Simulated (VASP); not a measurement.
# BaSr3 (Fm-3m) in VASP: a series of runs

The runs below take BaSr3 through single point, relaxation of cell and atoms, with PBEsol.

Program: VASP 6.6.1. These are calculated values, not measurements. Logs are shortened: lines on timing, memory, paths and dates and some standing lists are left out, and cuts for length are marked.

## (1) The cell of the first run

The structure is cubic, space group Fm-3m (No. 225). Conventional cell: a = 9.439 Å, b = 9.439 Å, c = 9.439 Å, α = 90.00°, β = 90.00°, γ = 90.00°. Ba (site symmetry m-3m) has 14 Sr at 4.09 to 4.72 Å within 5.4 Å. Sr (site symmetry -43m) has 4 Ba at 4.09 Å and 10 Sr at 4.09 to 4.72 Å within 5.4 Å. Sr (site symmetry m-3m) has 8 Sr at 4.09 Å and 6 Ba at 4.72 Å within 5.4 Å.

## (2) Single point, PBEsol

INCAR reads:

```
SYSTEM = BaSr3
PREC = Accurate
ENCUT = 520
EDIFF = 1E-6
ISMEAR = 1
SIGMA = 0.1
LREAL = .False.
LASPH = .True.
NELM = 100
ALGO = Normal
ISIF = 2
LWAVE = .False.
LCHARG = .False.
GGA = PS
NBANDS = 28
```

KPOINTS reads:

```
Automatic mesh
0
Gamma
  4 4 4
  0 0 0
```

POSCAR reads:

```
BaSr3
1.0
    6.6742039454      0.0000000000      0.0000000000
    3.3371019727      5.7800301667      0.0000000000
    3.3371019727      1.9266767222      5.4494647018
Ba Sr
1 3
Direct
    0.0000000000      0.0000000000      0.0000000000
    0.2500000000      0.2500000000      0.2500000000
    0.7500000000      0.7500000000      0.7500000000
    0.5000000000      0.5000000000      0.5000000000
```

Potentials or basis: VASP PAW PBE potentials, release 64 (Ba_sv, Sr_sv).

Launch:

```console
$ cat potpaw_PBE.64/Ba_sv/POTCAR potpaw_PBE.64/Sr_sv/POTCAR > POTCAR
$ mpirun -np 1 vasp_std > vasp.out
```

OUTCAR:

```text
SYSTEM = BaSr3
   PREC = Accurate
   ENCUT = 520
   EDIFF = 1E-6
   ISMEAR = 1
   LREAL = .False.
   LASPH = .True.
   NELM = 100
   ISIF = 2
   GGA = PS

 ion  position               nearest neighbor table
   1  0.000  0.000  0.000-   3 4.09   2 4.09   2 4.09   3 4.09   3 4.09   2 4.09   3 4.09   2 4.09
                             4 4.72   4 4.72   4 4.72   4 4.72   4 4.72   4 4.72
   2  0.250  0.250  0.250-   1 4.09   4 4.09   4 4.09   1 4.09   1 4.09   4 4.09   4 4.09   1 4.09
                             3 4.72   3 4.72   3 4.72   3 4.72   3 4.72   3 4.72
   3  0.750  0.750  0.750-   4 4.09   1 4.09   1 4.09   4 4.09   4 4.09   1 4.09   4 4.09   1 4.09
                             2 4.72   2 4.72   2 4.72   2 4.72   2 4.72   2 4.72
   4  0.500  0.500  0.500-   2 4.09   3 4.09   3 4.09   2 4.09   2 4.09   3 4.09   3 4.09   2 4.09
                             1 4.72   1 4.72   1 4.72   1 4.72   1 4.72   1 4.72

  LATTYP: Found a face centered cubic cell.
 ALAT       =     9.4387497376

  Lattice vectors:

 A1 = (   6.6742039454,   0.0000000000,   0.0000000000)
 A2 = (   3.3371019727,   5.7800301667,   0.0000000000)
 A3 = (   3.3371019727,   1.9266767222,   5.4494647018)

Analysis of symmetry for initial positions (statically):
=====================================================================
 Subroutine PRICEL returns:
 Original cell was already a primitive cell.

 Routine SETGRP: Setting up the symmetry group for a
 face centered cubic supercell.

 Subroutine GETGRP returns: Found 48 space group operations
 (whereof 48 operations were pure point group operations)
 out of a pool of 48 trial point group operations.

The static configuration has the point symmetry O_h .

Analysis of symmetry for dynamics (positions and initial velocities):
=====================================================================
 Subroutine PRICEL returns:
 Original cell was already a primitive cell.

 Routine SETGRP: Setting up the symmetry group for a
 face centered cubic supercell.

 Subroutine GETGRP returns: Found 48 space group operations
 (whereof 48 operations were pure point group operations)
 out of a pool of 48 trial point group operations.

The dynamic configuration has the point symmetry O_h .

 Subroutine INISYM returns: Found 48 space group operations
 (whereof 48 operations are pure point group operations),
 and found     1 'primitive' translations

----------------------------------------------------------------------------------------

                                     Primitive cell

  volume of cell :     210.2245

  direct lattice vectors                    reciprocal lattice vectors
     6.674203945  0.000000000  0.000000000     0.149830603 -0.086504739 -0.061168087
     3.337101973  5.780030167  0.000000000     0.000000000  0.173009478 -0.061168087
     3.337101973  1.926676722  5.449464702     0.000000000  0.000000000  0.183504262

  length of vectors
     6.674203945  6.674203945  6.674203945     0.183504262  0.183504262  0.183504262

  position of ions in fractional coordinates (direct lattice)
     0.000000000  0.000000000  0.000000000
     0.250000000  0.250000000  0.250000000
     0.750000000  0.750000000  0.750000000
     0.500000000  0.500000000  0.500000000

  ion indices of the primitive-cell ions
   primitive index   ion index
                 1           1
                 2           2
                 3           3
                 4           4

----------------------------------------------------------------------------------------

 KPOINTS: Automatic mesh

Automatic generation of k-mesh.
 Grid dimensions read from file:
 generate k-points for:    4    4    4

 Generating k-lattice:

  Cartesian coordinates                     Fractional coordinates (reciprocal lattice)
     0.037457651 -0.021626185 -0.015292022     0.250000000 -0.000000000 -0.000000000
     0.000000000  0.043252369 -0.015292022     0.000000000  0.250000000  0.000000000
     0.000000000  0.000000000  0.045876066     0.000000000  0.000000000  0.250000000

  Length of vectors
     0.045876066  0.045876066  0.045876066

  Shift w.r.t. Gamma in fractional coordinates (k-lattice)
     0.000000000  0.000000000  0.000000000

 Subroutine IBZKPT returns following result:
 ===========================================

 Found      8 irreducible k-points:

 Following reciprocal coordinates:
            Coordinates               Weight
  0.000000  0.000000  0.000000      1.000000
  0.250000 -0.000000  0.000000      8.000000
  0.500000 -0.000000  0.000000      4.000000
  0.250000  0.250000 -0.000000      6.000000
  0.500000  0.250000  0.000000     24.000000
 -0.250000  0.250000 -0.000000     12.000000
  0.500000  0.500000 -0.000000      3.000000
 -0.250000  0.500000  0.250000      6.000000
   k-points           NKPTS =      8   k-points in BZ     NKDIM =      8   number of bands    NBANDS=     28
   number of dos      NEDOS =    301   number of ions     NIONS =      4
   total plane-waves  NPLWV = 125000
   dimension x,y,z NGX =    50 NGY =   50 NGZ =   50
   dimension x,y,z NGXF=   100 NGYF=  100 NGZF=  100
   ions per type =               1   3
   NGX,Y,Z   is equivalent  to a cutoff of  12.45, 12.45, 12.45 a.u.
   NGXF,Y,Z  is equivalent  to a cutoff of  24.91, 24.91, 24.91 a.u.
 SYSTEM =  BaSr3
   PREC   = accura    normal or accurate (medium, high low for compatibility)
   ISTART =      0    job   : 0-new  1-cont  2-samecut
   ICHARG =      2    charge: 1-file 2-atom 10-const
   ISPIN  =      1    spin polarized calculation?
   LNONCOLLINEAR =      F non collinear calculations
   LSORBIT =      F    spin-orbit coupling
   LASPH  =      T    aspherical Exc in radial PAW
   ENCUT  =  520.0 eV  38.22 Ry    6.18 a.u.  12.41 12.41 12.41*2*pi/ulx,y,z
   NELM   =    100;   NELMIN=  2; NELMDL= -5     # of ELM steps
   EDIFF  = 0.1E-05   stopping-criterion for ELM
   LREAL  =      F    real-space projection
   EDIFFG = 0.1E-04   stopping-criterion for IOM
   NSW    =      0    number of steps for IOM
   IBRION =     -1    ionic relax: 0-MD 1-quasi-New 2-CG
   NFREE  =      0    steps in history (QN), initial steepest desc. (CG)
   ISIF   =      2    stress and relaxation
   ISYM   =      2    0-nonsym 1-usesym 2-fastsym
   POTIM  = 0.5000    time-step for ionic-motion
   TEBEG  =    0.0;   TEEND  =   0.0 temperature during run
   PSTRESS=    0.0 pullay stress
   NELECT =      40.0000    total number of electrons
   NUPDOWN=      -1.0000    fix difference up-down
   EMIN   =  10.00;   EMAX   =-10.00  energy-range for DOS
   EFERMI =   0.00;   METHOD = LEGACY
   ISMEAR =     1;   SIGMA  =   0.10  broadening in eV -4-tet -1-fermi 0-gaus
   EFERMI_NEDOS =   21; number of points for ismear=-14 and -15
   IALGO  =     38    algorithm
   IMIX   =      4    mixing-type and parameters
     AMIX     =   0.40;   BMIX     =  1.00
     AMIX_MAG =   1.60;   BMIX_MAG =  1.00
  volume/ion in A,a.u.               =      52.56       354.67
  Fermi-wavevector in a.u.,A,eV,Ry     =   0.941601  1.779368 12.063101  0.886613
  Thomas-Fermi vector in A             =   2.069128
   LORBIT       =      0    0 simple, 1 ext, 2 COOP (PROOUT), +10 PAW based schemes
   GGA     = PS    functional components
   LHFCALC =     F    Hartree Fock is set to
   AEXX    =    0.0000 exact exchange contribution
   IVDW    =     0    specifies the selected vdW correction
   LEPSILON=     F    determine dielectric tensor
   LRPA    =     F    only Hartree local field effects (RPA)
 non-spin polarized calculation
 Methfessel and Paxton  Order N= 1 SIGMA  =   0.10
  energy-cutoff  :      520.00
  volume of cell :      210.22
 maximum number of plane-waves:      5680
 NGX is ok and might be reduce to    50
   NGX = 25   NGY = 25   NGZ = 25

 number of electron      39.9999999 magnetization

 Free energy of the ion-electron system (eV)
  ---------------------------------------------------
  ext. energy  EPLUGINS =         0.00000000
  ---------------------------------------------------
  free energy    TOTEN  =        -7.65992644 eV

  energy without entropy =       -7.65146503  energy(sigma->0) =       -7.65710597

 E-fermi :   1.7597     XC(G=0):  -7.7103

 val. band max:        1.7568045231   @ k =   0.5000  -0.0000   0.0000
 cond. band min:       1.7736476019   @ k =  -0.2500   0.2500  -0.0000
 fundamental gap:      0.0168430788
 Fermi energy:         1.7596643984

 k-point     1 :       0.0000    0.0000    0.0000
  band No.  band energies     occupation
      1     -34.5981      2.00000
      2     -34.5867      2.00000
      3     -34.5719      2.00000
      4     -26.8565      2.00000
      5     -16.6489      2.00000
      6     -16.6489      2.00000
[... 20 lines left out ...]
     27       4.1149      0.00000
     28       4.1149      0.00000

 k-point     2 :       0.2500   -0.0000    0.0000
  band No.  band energies     occupation
      1     -34.5954      2.00000
      2     -34.5873      2.00000
      3     -34.5740      2.00000
      4     -26.8566      2.00000
      5     -16.6608      2.00000
      6     -16.6608      2.00000
[... 20 lines left out ...]
     27       3.7371     -0.00000
     28       4.0217      0.00000

 k-point     3 :       0.5000   -0.0000    0.0000
  band No.  band energies     occupation
      1     -34.5915      2.00000
      2     -34.5885      2.00000
      3     -34.5767      2.00000
      4     -26.8567      2.00000
      5     -16.6691      2.00000
      6     -16.6691      2.00000
[... 20 lines left out ...]
     27       3.1067     -0.00000
     28       3.1067     -0.00000

 k-point     4 :       0.2500    0.2500   -0.0000
  band No.  band energies     occupation
      1     -34.5945      2.00000
      2     -34.5873      2.00000
      3     -34.5749      2.00000
      4     -26.8566      2.00000
      5     -16.6760      2.00000
      6     -16.6760      2.00000
[... 20 lines left out ...]
     27       3.9211      0.00000
     28       4.4361      0.00000

 k-point     5 :       0.5000    0.2500    0.0000
  band No.  band energies     occupation
      1     -34.5905      2.00000
      2     -34.5882      2.00000
      3     -34.5781      2.00000
      4     -26.8567      2.00000
      5     -16.6834      2.00000
      6     -16.6783      2.00000
[... 20 lines left out ...]
     27       3.3903     -0.00000
     28       3.4795     -0.00000

 k-point     6 :      -0.2500    0.2500   -0.0000
  band No.  band energies     occupation
      1     -34.5920      2.00000
      2     -34.5879      2.00000
      3     -34.5768      2.00000
      4     -26.8567      2.00000
      5     -16.6712      2.00000
      6     -16.6700      2.00000
[... 20 lines left out ...]
     27       3.3864     -0.00000
     28       3.9021      0.00000

 k-point     7 :       0.5000    0.5000   -0.0000
  band No.  band energies     occupation
      1     -34.5891      2.00000
      2     -34.5879      2.00000
      3     -34.5798      2.00000
      4     -26.8567      2.00000
      5     -16.6945      2.00000
      6     -16.6945      2.00000
[... 20 lines left out ...]
     27       3.8423      0.00000
     28       3.8423      0.00000

 k-point     8 :      -0.2500    0.5000    0.2500
  band No.  band energies     occupation
      1     -34.5885      2.00000
      2     -34.5885      2.00000
      3     -34.5798      2.00000
      4     -26.8567      2.00000
      5     -16.6926      2.00000
      6     -16.6588      2.00000
[... 20 lines left out ...]
     27       3.2947     -0.00000
     28       3.3713     -0.00000

------------------------ aborting loop because EDIFF is reached ----------------------------------------

  FORCE on cell =-STRESS in cart. coord.  units (eV):
  Direction    XX          YY          ZZ          XY          YZ          ZX
  --------------------------------------------------------------------------------------
  -------------------------------------------------------------------------------------
  Total        0.0486540      0.0486540      0.0486540     -0.0000000     -0.0000000     -0.0000000
  in kB        0.3708052      0.3708052      0.3708052     -0.0000000     -0.0000000     -0.0000000
  external PRESSURE =       0.3708052 kB  Pullay stress =       0.0000000 kB

 VOLUME and BASIS-vectors are now :
 -----------------------------------------------------------------------------
  energy-cutoff  :      520.00
  volume of cell :      210.22
      direct lattice vectors                 reciprocal lattice vectors
     6.674203945  0.000000000  0.000000000     0.149830603 -0.086504739 -0.061168087
     3.337101973  5.780030167  0.000000000     0.000000000  0.173009478 -0.061168087
     3.337101973  1.926676722  5.449464702     0.000000000  0.000000000  0.183504262

 POSITION                                       TOTAL-FORCE (eV/Angst)
 -----------------------------------------------------------------------------------
      0.00000      0.00000      0.00000        -0.000000      0.000000     -0.000000
      3.33710      1.92668      1.36237         0.000000     -0.000000     -0.000000
     10.01131      5.78003      4.08710        -0.000000      0.000000      0.000000
      6.67420      3.85335      2.72473        -0.000000      0.000000     -0.000000
 -----------------------------------------------------------------------------------
    total drift:                               -0.000000     -0.000000     -0.000000

  FREE ENERGIE OF THE ION-ELECTRON SYSTEM (eV)
  ---------------------------------------------------
  free  energy   TOTEN  =        -7.6599264385 eV

  energy  without entropy=       -7.6514650261  energy(sigma->0) =       -7.65710597
```

Run time: 48 s. Hardware: 1 thread of Intel Xeon Platinum 8488C (Sapphire Rapids), shared host; peak memory 0.35 GiB.

What came out:

```yaml
Free_energy: -7.6599 eV
Pressure: 0.0 GPa
Band_gap_on_the_k_mesh: zero (bands 20 and 21 overlap by 0.17 eV)
```

Caveat: the PAW data sets were made with another functional, which shifts forces and pressure a little; spin-orbit coupling is left out, which moves the levels of the heavy elements.

## (3) Relaxation of cell and atoms, PBEsol

This run uses another cell than the first one, of 57.93 Å³/atom.

INCAR reads:

```
PREC = Accurate
ENCUT = 600
EDIFF = 1E-7
ISMEAR = 1
SIGMA = 0.1
LREAL = False
LASPH = True
NELM = 80
ALGO = Normal
ISIF = 3
LWAVE = False
LCHARG = False
GGA = PS
IBRION = 2
NSW = 60
EDIFFG = -0.03
```

KPOINTS reads:

```
Automatic mesh
0
Gamma
  4 4 4
```

POSCAR reads:

```
BaSr3
1.0
    6.8943320000      0.0000000000      0.0000000000
    3.4471660000      5.9706666541      0.0000000000
    3.4471660000      1.9902222180      5.6291985058
Ba Sr
1 3
Direct
    0.0000000000      0.0000000000      0.0000000000
    0.2500000000      0.2500000000      0.2500000000
    0.7500000000      0.7500000000      0.7500000000
    0.5000000000      0.5000000000      0.5000000000
```

Potentials or basis: VASP PAW PBE potentials, release 64 (Ba_sv, Sr_sv).

Launch:

```console
$ cat potpaw_PBE.64/Ba_sv/POTCAR potpaw_PBE.64/Sr_sv/POTCAR > POTCAR
$ mpirun -np 1 vasp_std > vasp.out
```

Run time: 3 min. Hardware: 1 thread of Intel Xeon Platinum 8488C (Sapphire Rapids), shared host; peak memory 0.47 GiB.

It converged, with:

- Free energy: -7.6599 eV
- Relaxed volume: 52.93 Å³/atom
- Relaxed cell: a = 6.690 Å, b = 6.690 Å, c = 6.690 Å, α = 60.00°, β = 60.00°, γ = 60.00°
- Space group after relaxing (to 0.1 Å): Fm-3m (No. 225)
- Energy gained by relaxing: 17.6 meV/atom
- Ionic steps: 3
- Pressure after relaxing: 0.0 GPa
- Band gap on the k mesh: zero (bands 20 and 21 overlap by 0.17 eV)

Step by step:
```
step  energy change (eV)  largest force (eV/Å)  pressure (GPa)  volume (Å³)
   1              0.0000                0.0000           -1.02       231.72
   2             -0.0574                0.0000           -0.47       219.55
   3             -0.0702                0.0000           -0.05       211.72
```

Final structure:
```
Ba Sr
1.0
     6.68996    0.00000    0.00000
     3.34498    5.79368    0.00000
     3.34498    1.93123    5.46233
Ba Sr
1 3
Direct
  0.00000 0.00000 0.00000
  0.25000 0.25000 0.25000
  0.75000 0.75000 0.75000
  0.50000 0.50000 0.50000
```

Levels at points of the mesh, in eV from the Fermi level:
| k point | band 17 | band 18 | band 19 | band 20 | band 21 | band 22 | band 23 | band 24 |
| --- | --- | --- | --- | --- | --- | --- | --- | --- |
| (0.00, 0.00, 0.00) | -3.50 | -0.33 | -0.33 | 0.18 | 0.18 | 0.18 | 0.69 | 0.69 |
| (0.50, 0.00, 0.00) | -1.97 | -1.92 | 0.00 | 0.00 | 0.46 | 0.46 | 0.62 | 0.64 |
| (0.50, 0.50, 0.00) | -1.63 | -1.47 | -1.17 | -0.74 | 0.64 | 0.64 | 1.01 | 1.05 |

Caveat: the PAW data sets were made with another functional, which shifts forces and pressure a little; spin-orbit coupling is left out, which moves the levels of the heavy elements.
